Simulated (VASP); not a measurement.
# Sn3Bi (I4/mmm) in VASP: notebook

Sn3Bi is run at these levels: PBEsol; tasks: single point.

Everything below comes from runs of VASP 6.6.1. Logs are shortened: lines on timing, memory, paths and dates and some standing lists are left out, and cuts for length are marked.

### 1 The cell of the first run

The structure is tetragonal, space group I4/mmm (No. 139). The conventional cell has a = 4.870 Å, b = 4.870 Å, c = 9.882 Å, α = 90.00°, β = 90.00°, γ = 90.00°. Within 4.5 Å of Sn (site symmetry 4/mmm) lie 4 Bi at 3.44 Å and 8 Sn at 3.47 Å. Within 4.5 Å of Sn (site symmetry -4m2) lie 8 Sn at 3.44 to 3.47 Å and 4 Bi at 3.47 Å. Within 4.5 Å of Bi (site symmetry 4/mmm) lie 12 Sn at 3.44 to 3.47 Å.

### 2 Single point, PBEsol (29.29 Å³/atom)

Contents of INCAR:

```
SYSTEM = Sn3Bi
ALGO = Fast
EDIFF = 1E-7
ENCUT = 520
GGA = PS
ISIF = 2
ISMEAR = 0
LASPH = .True.
LCHARG = .False.
LREAL = .False.
LWAVE = .False.
NBANDS = 36
NELM = 60
PREC = Accurate
SIGMA = 0.1
```

Contents of KPOINTS:

```
k-points
0
Gamma
  12 12 12
  0 0 0
```

Contents of POSCAR:

```
Sn3Bi
1.0
   -2.4348140449      2.4348140449      4.9409010578
    2.4348140449     -2.4348140449      4.9409010578
    2.4348140449      2.4348140449     -4.9409010578
Sn Bi
3 1
Direct
    0.5000000000      0.5000000000      0.0000000000
    0.2500000000      0.7500000000      0.5000000000
    0.7500000000      0.2500000000      0.5000000000
    0.0000000000      0.0000000000      0.0000000000
```

Potentials or basis: VASP PAW PBE potentials, release 64 (Sn_d, Bi_d).

Launch:

```sh
$ cat potpaw_PBE.64/Sn_d/POTCAR potpaw_PBE.64/Bi_d/POTCAR > POTCAR
$ mpirun -np 1 vasp_std > vasp.out
```

OUTCAR:

```text
SYSTEM = Sn3Bi
   EDIFF = 1E-7
   ENCUT = 520
   GGA = PS
   ISIF = 2
   ISMEAR = 0
   LASPH = .True.
   LREAL = .False.
   NELM = 60
   PREC = Accurate

 ion  position               nearest neighbor table
   1  0.500  0.500  0.000-   4 3.44   4 3.44   4 3.44   4 3.44   3 3.47   2 3.47   3 3.47   3 3.47
                             2 3.47   2 3.47   3 3.47   2 3.47
   2  0.250  0.750  0.500-   3 3.44   3 3.44   3 3.44   3 3.44   4 3.47   1 3.47   4 3.47   1 3.47
                             4 3.47   4 3.47   1 3.47   1 3.47
   3  0.750  0.250  0.500-   2 3.44   2 3.44   2 3.44   2 3.44   4 3.47   1 3.47   4 3.47   4 3.47
                             1 3.47   1 3.47   4 3.47   1 3.47
   4  0.000  0.000  0.000-   1 3.44   1 3.44   1 3.44   1 3.44   3 3.47   2 3.47   3 3.47   2 3.47
                             3 3.47   3 3.47   2 3.47   2 3.47

  LATTYP: Found a body centered tetragonal cell.
 ALAT       =     4.8696280898
 C/A-ratio  =     2.0292724482

  Lattice vectors:

 A1 = (  -2.4348140449,   2.4348140449,   4.9409010578)
 A2 = (   2.4348140449,  -2.4348140449,   4.9409010578)
 A3 = (   2.4348140449,   2.4348140449,  -4.9409010578)

Analysis of symmetry for initial positions (statically):
=====================================================================
 Subroutine PRICEL returns:
 Original cell was already a primitive cell.

 Routine SETGRP: Setting up the symmetry group for a
 body centered tetragonal supercell.

 Subroutine GETGRP returns: Found 16 space group operations
 (whereof 16 operations were pure point group operations)
 out of a pool of 16 trial point group operations.

The static configuration has the point symmetry D_4h.

Analysis of symmetry for dynamics (positions and initial velocities):
=====================================================================
 Subroutine PRICEL returns:
 Original cell was already a primitive cell.

 Routine SETGRP: Setting up the symmetry group for a
 body centered tetragonal supercell.

 Subroutine GETGRP returns: Found 16 space group operations
 (whereof 16 operations were pure point group operations)
 out of a pool of 16 trial point group operations.

The dynamic configuration has the point symmetry D_4h.

 Subroutine INISYM returns: Found 16 space group operations
 (whereof 16 operations are pure point group operations),
 and found     1 'primitive' translations

----------------------------------------------------------------------------------------

[... 97 lines left out ...]
   LREAL  =      F    real-space projection
   EDIFFG = 0.1E-05   stopping-criterion for IOM
   NSW    =      0    number of steps for IOM
   IBRION =     -1    ionic relax: 0-MD 1-quasi-New 2-CG
   NFREE  =      0    steps in history (QN), initial steepest desc. (CG)
   ISIF   =      2    stress and relaxation
   ISYM   =      2    0-nonsym 1-usesym 2-fastsym
   POTIM  = 0.5000    time-step for ionic-motion
   TEBEG  =    0.0;   TEEND  =   0.0 temperature during run
   PSTRESS=    0.0 pullay stress
   NELECT =      57.0000    total number of electrons
   NUPDOWN=      -1.0000    fix difference up-down
   EMIN   =  10.00;   EMAX   =-10.00  energy-range for DOS
   EFERMI =   0.00;   METHOD = LEGACY
   ISMEAR =     0;   SIGMA  =   0.10  broadening in eV -4-tet -1-fermi 0-gaus
   EFERMI_NEDOS =   21; number of points for ismear=-14 and -15
   IALGO  =     68    algorithm
   IMIX   =      4    mixing-type and parameters
     AMIX     =   0.40;   BMIX     =  1.00
     AMIX_MAG =   1.60;   BMIX_MAG =  1.00
  volume/ion in A,a.u.               =      29.29       197.67
  Fermi-wavevector in a.u.,A,eV,Ry     =   1.287559  2.433134 22.555856  1.657809
  Thomas-Fermi vector in A             =   2.419566
   LORBIT       =      0    0 simple, 1 ext, 2 COOP (PROOUT), +10 PAW based schemes
   GGA     = PS    functional components
   LHFCALC =     F    Hartree Fock is set to
   AEXX    =    0.0000 exact exchange contribution
   IVDW    =     0    specifies the selected vdW correction
   LEPSILON=     F    determine dielectric tensor
   LRPA    =     F    only Hartree local field effects (RPA)
 non-spin polarized calculation
 RMM-DIIS sequential band-by-band and
 Gauss-broadening in eV      SIGMA  =   0.10
  energy-cutoff  :      520.00
  volume of cell :      117.16
 maximum number of plane-waves:      3182
 NGX is ok and might be reduce to    48
   NGX = 23   NGY = 23   NGZ = 23

 number of electron      57.0000003 magnetization

 Free energy of the ion-electron system (eV)
  ---------------------------------------------------
  ext. energy  EPLUGINS =         0.00000000
  ---------------------------------------------------
  free energy    TOTEN  =       -16.83480953 eV

  energy without entropy =      -16.82575114  energy(sigma->0) =      -16.83028034

 E-fermi :   7.5327     XC(G=0): -10.3004

 val. band max:        7.5325865826   @ k =  -0.1667   0.4167   0.1667
 cond. band min:       7.5340669756   @ k =  -0.2500   0.2500   0.2500
 fundamental gap:      0.0014803930
 Fermi energy:         7.5327275902

 k-point     1 :       0.0000    0.0000    0.0000
  band No.  band energies     occupation
      1     -15.3477      2.00000
      2     -15.3428      2.00000
      3     -15.3421      2.00000
      4     -15.3421      2.00000
      5     -15.3403      2.00000
      6     -14.0318      2.00000
[... 925 lines left out ...]
     35      11.5212      0.00000
     36      12.2643      0.00000

 [... further k-points ...]

------------------------ aborting loop because EDIFF is reached ----------------------------------------

  FORCE on cell =-STRESS in cart. coord.  units (eV):
  Direction    XX          YY          ZZ          XY          YZ          ZX
  --------------------------------------------------------------------------------------
  -------------------------------------------------------------------------------------
  Total       -2.1028526     -2.1028526     -2.1220912      0.0000000      0.0000000     -0.0000000
  in kB      -28.7555497    -28.7555497    -29.0186282      0.0000000      0.0000000     -0.0000000
  external PRESSURE =     -28.8432425 kB  Pullay stress =       0.0000000 kB

 VOLUME and BASIS-vectors are now :
 -----------------------------------------------------------------------------
  energy-cutoff  :      520.00
  volume of cell :      117.16
      direct lattice vectors                 reciprocal lattice vectors
    -2.434814045  2.434814045  4.940901058     0.000000000  0.205354491  0.101196117
     2.434814045 -2.434814045  4.940901058     0.205354491  0.000000000  0.101196117
     2.434814045  2.434814045 -4.940901058     0.205354491  0.205354491  0.000000000

 POSITION                                       TOTAL-FORCE (eV/Angst)
 -----------------------------------------------------------------------------------
      0.00000      0.00000      4.94090        -0.000000     -0.000000      0.000000
      2.43481     -0.00000      2.47045        -0.000000     -0.000000     -0.000000
     -0.00000      2.43481      2.47045         0.000000      0.000000      0.000000
      0.00000      0.00000      0.00000        -0.000000     -0.000000     -0.000000
 -----------------------------------------------------------------------------------
    total drift:                                0.000000     -0.000000      0.000000

  FREE ENERGIE OF THE ION-ELECTRON SYSTEM (eV)
  ---------------------------------------------------
  free  energy   TOTEN  =       -16.8348095296 eV

  energy  without entropy=      -16.8257511439  energy(sigma->0) =      -16.83028034
```

Run time: 9.6 min. Hardware: 1 thread of AMD EPYC 9R45 (Zen 5), shared host; peak memory 0.7 GiB.

Results:

```
Free energy            : -16.8348 eV
Pressure               : -2.9 GPa
Band gap on the k mesh : zero (an odd number of electrons rules out a gap without spin polarisation)
```

Caveat: the PAW data sets were made with another functional, which shifts forces and pressure a little; spin-orbit coupling is left out, which moves the levels of the heavy elements.

### 3 Single point, PBEsol (30.40 Å³/atom)

This run uses another cell than the first one, of 30.40 Å³/atom.

Contents of INCAR:

```
PREC = Accurate
ENCUT = 520
EDIFF = 1E-6
ISMEAR = 0
SIGMA = 0.1
LREAL = F
LASPH = T
NELM = 60
ALGO = Fast
ISIF = 2
LWAVE = F
LCHARG = F
GGA = PS
NBANDS = 36
```

Contents of KPOINTS:

```
Automatic mesh
0
Gamma
  12 12 12
```

Contents of POSCAR:

```
Sn3Bi
1.0
   -2.4650632751      2.4650632751      5.0022849873
    2.4650632751     -2.4650632751      5.0022849873
    2.4650632751      2.4650632751     -5.0022849873
Sn Bi
3 1
Direct
    0.5000000000      0.5000000000      0.0000000000
    0.2500000000      0.7500000000      0.5000000000
    0.7500000000      0.2500000000      0.5000000000
    0.0000000000      0.0000000000      0.0000000000
```

Potentials or basis: VASP PAW PBE potentials, release 64 (Sn_d, Bi_d).

Launch:

```sh
$ cat potpaw_PBE.64/Sn_d/POTCAR potpaw_PBE.64/Bi_d/POTCAR > POTCAR
$ mpirun -np 1 vasp_std > vasp.out
```

Run time: 8.7 min. Hardware: 1 thread of AMD EPYC 9R45 (Zen 5), shared host; peak memory 0.71 GiB.

It converged, with:

| Quantity | Value |
| --- | --- |
| Free energy | -16.7373 eV |
| Pressure | -4.2 GPa |
| Band gap on the k mesh | zero (an odd number of electrons rules out a gap without spin polarisation) |

Levels at points of the mesh, in eV from the Fermi level:
| k point | band 26 | band 27 | band 28 | band 29 | band 30 | band 31 |
| --- | --- | --- | --- | --- | --- | --- |
| (0.00, 0.00, 0.00) | -2.20 | -2.20 | -1.63 | -1.63 | -0.47 | -0.15 |
| (0.50, 0.00, 0.00) | -2.06 | -1.74 | -1.16 | 0.24 | 0.44 | 1.47 |
| (0.50, 0.50, 0.00) | -4.40 | -1.44 | -1.39 | -0.50 | -0.05 | 4.09 |
| (0.50, 0.50, 0.50) | -3.60 | 0.95 | 1.31 | 1.31 | 1.70 | 1.75 |

Caveat: the cell stands under tension; the PAW data sets were made with another functional, which shifts forces and pressure a little; spin-orbit coupling is left out, which moves the levels of the heavy elements.

### 4 Single point, PBEsol

This run uses another cell than the first one, of 27.63 Å³/atom.

Contents of INCAR:

```
PREC = Accurate
ENCUT = 500
EDIFF = 1E-6
ISMEAR = 0
SIGMA = 0.15
LREAL = False
LASPH = True
NELM = 120
ALGO = Normal
ISIF = 2
LWAVE = False
LCHARG = True
GGA = PS
LELF = True
LVHAR = True
NBANDS = 36
GGA_COMPAT = False
```

Contents of KPOINTS:

```
regular mesh
0
Gamma
  10 10 10
```

Contents of POSCAR:

```
Sn3Bi
1.0
   -2.3879790454      2.3879790454      4.8458600255
    2.3879790454     -2.3879790454      4.8458600255
    2.3879790454      2.3879790454     -4.8458600255
Sn Bi
3 1
Direct
    0.5000000000      0.5000000000      0.0000000000
    0.2500000000      0.7500000000      0.5000000000
    0.7500000000      0.2500000000      0.5000000000
    0.0000000000      0.0000000000      0.0000000000
```

Potentials or basis: VASP PAW PBE potentials, release 64 (Sn_d, Bi_d).

Launch:

```sh
$ cat potpaw_PBE.64/Sn_d/POTCAR potpaw_PBE.64/Bi_d/POTCAR > POTCAR
$ mpirun -np 1 vasp_std > vasp.out
```

OUTCAR:

```text
PREC = Accurate
   ENCUT = 500
   EDIFF = 1E-6
   ISMEAR = 0
   LREAL = False
   LASPH = True
   NELM = 120
   ISIF = 2
   GGA = PS

 ion  position               nearest neighbor table
   1  0.500  0.500  0.000-   4 3.38   4 3.38   4 3.38   4 3.38   3 3.40   2 3.40   3 3.40   3 3.40
                             2 3.40   2 3.40   3 3.40   2 3.40
   2  0.250  0.750  0.500-   3 3.38   3 3.38   3 3.38   3 3.38   4 3.40   1 3.40   4 3.40   1 3.40
                             4 3.40   4 3.40   1 3.40   1 3.40
   3  0.750  0.250  0.500-   2 3.38   2 3.38   2 3.38   2 3.38   4 3.40   1 3.40   4 3.40   4 3.40
                             1 3.40   1 3.40   4 3.40   1 3.40
   4  0.000  0.000  0.000-   1 3.38   1 3.38   1 3.38   1 3.38   3 3.40   2 3.40   3 3.40   2 3.40
                             3 3.40   3 3.40   2 3.40   2 3.40

  LATTYP: Found a body centered tetragonal cell.
 ALAT       =     4.7759580908
 C/A-ratio  =     2.0292724238

  Lattice vectors:

 A1 = (  -2.3879790454,   2.3879790454,   4.8458600255)
 A2 = (   2.3879790454,  -2.3879790454,   4.8458600255)
 A3 = (   2.3879790454,   2.3879790454,  -4.8458600255)

Analysis of symmetry for initial positions (statically):
=====================================================================
 Subroutine PRICEL returns:
 Original cell was already a primitive cell.

 Routine SETGRP: Setting up the symmetry group for a
 body centered tetragonal supercell.

 Subroutine GETGRP returns: Found 16 space group operations
 (whereof 16 operations were pure point group operations)
 out of a pool of 16 trial point group operations.

The static configuration has the point symmetry D_4h.

Analysis of symmetry for dynamics (positions and initial velocities):
=====================================================================
 Subroutine PRICEL returns:
 Original cell was already a primitive cell.

 Routine SETGRP: Setting up the symmetry group for a
[... 128 lines left out ...]
   IMIX   =      4    mixing-type and parameters
     AMIX     =   0.40;   BMIX     =  1.00
     AMIX_MAG =   1.60;   BMIX_MAG =  1.00
  volume/ion in A,a.u.               =      27.63       186.48
  Fermi-wavevector in a.u.,A,eV,Ry     =   1.312812  2.480855 23.449300  1.723475
  Thomas-Fermi vector in A             =   2.443178
   LORBIT       =      0    0 simple, 1 ext, 2 COOP (PROOUT), +10 PAW based schemes
   GGA     = PS    functional components
   LHFCALC =     F    Hartree Fock is set to
   AEXX    =    0.0000 exact exchange contribution
   IVDW    =     0    specifies the selected vdW correction
   LEPSILON=     F    determine dielectric tensor
   LRPA    =     F    only Hartree local field effects (RPA)
 non-spin polarized calculation
 Gauss-broadening in eV      SIGMA  =   0.15
  energy-cutoff  :      500.00
  volume of cell :      110.53
 maximum number of plane-waves:      2830
 NGX is ok and might be reduce to    48
   NGX = 21   NGY = 21   NGZ = 21

 number of electron      57.0000004 magnetization

 Free energy of the ion-electron system (eV)
  ---------------------------------------------------
  ext. energy  EPLUGINS =         0.00000000
  ---------------------------------------------------
  free energy    TOTEN  =       -16.89982421 eV

  energy without entropy =      -16.87585558  energy(sigma->0) =      -16.88783990

 E-fermi :   8.1969     XC(G=0): -10.5741

 val. band max:        8.1950699163   @ k =   0.2000   0.1000   0.0000
 cond. band min:       8.1990236011   @ k =   0.3000   0.0000   0.0000
 fundamental gap:      0.0039536847
 Fermi energy:         8.1968960883

 k-point     1 :       0.0000    0.0000    0.0000
  band No.  band energies     occupation
      1     -14.6867      2.00000
      2     -14.6797      2.00000
      3     -14.6797      2.00000
      4     -14.6796      2.00000
      5     -14.6777      2.00000
      6     -13.3631      2.00000
[... 925 lines left out ...]
     35      13.2303      0.00000
     36      13.8174      0.00000

 [... further k-points ...]

------------------------ aborting loop because EDIFF is reached ----------------------------------------

  FORCE on cell =-STRESS in cart. coord.  units (eV):
  Direction    XX          YY          ZZ          XY          YZ          ZX
  --------------------------------------------------------------------------------------
  -------------------------------------------------------------------------------------
  Total       -0.1235873     -0.1235873     -0.1032117      0.0000000      0.0000000     -0.0000000
  in kB       -1.7914003     -1.7914003     -1.4960547      0.0000000      0.0000000     -0.0000000
  external PRESSURE =      -1.6929518 kB  Pullay stress =       0.0000000 kB

 VOLUME and BASIS-vectors are now :
 -----------------------------------------------------------------------------
  energy-cutoff  :      500.00
  volume of cell :      110.53
      direct lattice vectors                 reciprocal lattice vectors
    -2.387979045  2.387979045  4.845860026     0.000000000  0.209382072  0.103180859
     2.387979045 -2.387979045  4.845860026     0.209382072  0.000000000  0.103180859
     2.387979045  2.387979045 -4.845860026     0.209382072  0.209382072  0.000000000

 POSITION                                       TOTAL-FORCE (eV/Angst)
 -----------------------------------------------------------------------------------
      0.00000      0.00000      4.84586         0.000000      0.000000     -0.000000
      2.38798      0.00000      2.42293        -0.000000     -0.000000      0.000000
      0.00000      2.38798      2.42293        -0.000000     -0.000000     -0.000000
      0.00000      0.00000      0.00000         0.000000      0.000000     -0.000000
 -----------------------------------------------------------------------------------
    total drift:                                0.000000     -0.000000      0.000000

  FREE ENERGIE OF THE ION-ELECTRON SYSTEM (eV)
  ---------------------------------------------------
  free  energy   TOTEN  =       -16.8998242097 eV

  energy  without entropy=      -16.8758555845  energy(sigma->0) =      -16.88783990
```

stdout:

```text
POSCAR found type information on POSCAR SnBi
 POSCAR found :  2 types and       4 ions
 scaLAPACK will be used
 -----------------------------------------------------------------------------
|                                                                             |
|                                                                             |
|     You enforced a specific xc type in the INCAR file but a different       |
|     I HOPE YOU KNOW WHAT YOU ARE DOING!                                     |
|                                                                             |
 -----------------------------------------------------------------------------

 LDA part: xc-table for (Slater+PW92), standard interpolation
 POSCAR, INCAR and KPOINTS ok, starting setup
 FFT: planning ... GRIDC
 FFT: planning ... GRID_SOFT
 FFT: planning ... GRID
 WAVECAR not read
 entering main loop
```

It took 6.9 min on 1 thread of Intel Xeon 8481C, shared host; peak memory 0.53 GiB.

Results:

| Item | Value |
| --- | --- |
| Free energy | -16.8998 eV |
| Pressure | -0.2 GPa |
| Band gap on the k mesh | zero (an odd number of electrons rules out a gap without spin polarisation) |

Caveat: the PAW data sets were made with another functional, which shifts forces and pressure a little; spin-orbit coupling is left out, which moves the levels of the heavy elements.

### 5 Overview

```csv
cell,k mesh,cutoff (eV),smearing,gap on the mesh (eV),pressure (GPa)
"a = 6.022 Å, angles 132.3, 132.3, 69.7°, 4 atoms",12 × 12 × 12,520,gaussian 0.1 eV,none,-2.9
"a = 6.097 Å, angles 132.3, 132.3, 69.7°, 4 atoms",12 × 12 × 12,520,gaussian 0.1 eV,none,-4.2
"a = 5.907 Å, angles 132.3, 132.3, 69.7°, 4 atoms",10 × 10 × 10,500,gaussian 0.15 eV,none,-0.2
```

Alike in all rows: task single point; level PBEsol; potentials or basis VASP PAW PBE potentials, release 64 (Sn_d, Bi_d); no spin polarisation.

Caveats: the PAW data sets were made with another functional, which shifts forces and pressure a little; spin-orbit coupling is left out, which moves the levels of the heavy elements; the cell stands under tension (at least some runs).

Absolute energies hang on the potentials; compare differences alone.
